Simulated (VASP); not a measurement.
Wanted: the native input for a VASP 6.6.1 run.

```
Task                   : single point
Functional             : r2SCAN
Potentials or basis    : VASP PAW PBE potentials, release 64 (Sm, S)
Cutoff                 : 520 eV
k mesh                 : 12 × 12 × 12
Occupations            : gaussian, width 0.1 eV
Spin                   : collinear spin, ferromagnetic start
Starting moments       : [6.24, 0.0] μB
Dipole correction      : no
Further INCAR settings : ALGO = Normal; EDIFF = 1e-06; NBANDS = 22
```

Crystal: SmS.

```xyz
2
Lattice="0.0000 2.9210 2.9210 2.9210 0.0000 2.9210 2.9210 2.9210 0.0000" Properties=species:S:1:pos:R:3 pbc="T T T"
Sm    2.9210    2.9210    2.9210
S     0.0000    0.0000    0.0000
```

One way to write it, as run:

POSCAR

```
SmS
1.0
    0.0000000000      2.9209606303      2.9209606303
    2.9209606303      0.0000000000      2.9209606303
    2.9209606303      2.9209606303      0.0000000000
Sm S
1 1
Direct
    0.5000000000      0.5000000000      0.5000000000
    0.0000000000      0.0000000000      0.0000000000
```

INCAR.step1

```
PREC     = Accurate       # precision mode
ENCUT    = 520            # plane-wave cutoff, eV
ISMEAR   = 0              # smearing method
SIGMA    = 0.1            # smearing width, eV
LREAL    = F              # projectors in reciprocal space
LASPH    = T              # aspherical terms in the spheres
NELM     = 150            # most SCF steps
ISPIN    = 2              # spin polarisation
MAGMOM   = 6.24 0         # initial moments
LMAXMIX  = 6              # l up to which the mixer works
NBANDS   = 22             # bands
GGA      = PE             # functional
ALGO     = Normal         # electronic algorithm
EDIFF    = 1E-4           # SCF threshold, eV
LWAVE    = T              # write WAVECAR
LCHARG   = F              # write CHGCAR
```

INCAR.step2

```
PREC     = Accurate       # precision mode
ENCUT    = 520            # plane-wave cutoff, eV
EDIFF    = 1E-6           # SCF threshold, eV
ISMEAR   = 0              # smearing method
SIGMA    = 0.1            # smearing width, eV
LREAL    = F              # projectors in reciprocal space
LASPH    = T              # aspherical terms in the spheres
NELM     = 150            # most SCF steps
ALGO     = Normal         # electronic algorithm
ISIF     = 2              # what is computed and relaxed
LWAVE    = F              # write WAVECAR
LCHARG   = F              # write CHGCAR
ISPIN    = 2              # spin polarisation
MAGMOM   = 6.24 0         # initial moments
LORBIT   = 11             # projections on sites
LMAXMIX  = 6              # l up to which the mixer works
METAGGA  = R2SCAN         # meta-GGA
LMIXTAU  = T            
NBANDS   = 22             # bands
ISTART   = 1
```

KPOINTS

```
Automatic mesh
0
Gamma
  12 12 12
```

Potentials or basis: VASP PAW PBE potentials, release 64 (Sm, S).

Launch:

```console
$ cat potpaw_PBE.64/Sm/POTCAR potpaw_PBE.64/S/POTCAR > POTCAR
$ cp INCAR.step1 INCAR
$ mpirun -np 1 vasp_std > vasp.out
$ cp INCAR.step2 INCAR
$ mpirun -np 1 vasp_std > vasp.out
```

It gave:

```yaml
Pressure: -0.5 GPa
Net_moment: 5.89 μB per cell
Site_moments: Sm +5.44; S -0.08 μB
Valence_electrons_inside_the_program's_atomic_spheres: Sm 13.68; S 3.78
```

Caveat: the magnetic or orbital state may not be the lowest; the PAW data sets were made with another functional, which shifts forces and pressure a little.

Run time: 7.6 min on 1 thread of Intel(R) Xeon(R) Platinum 8488C (Sapphire Rapids), on a shared host, peak memory 0.31 GiB.
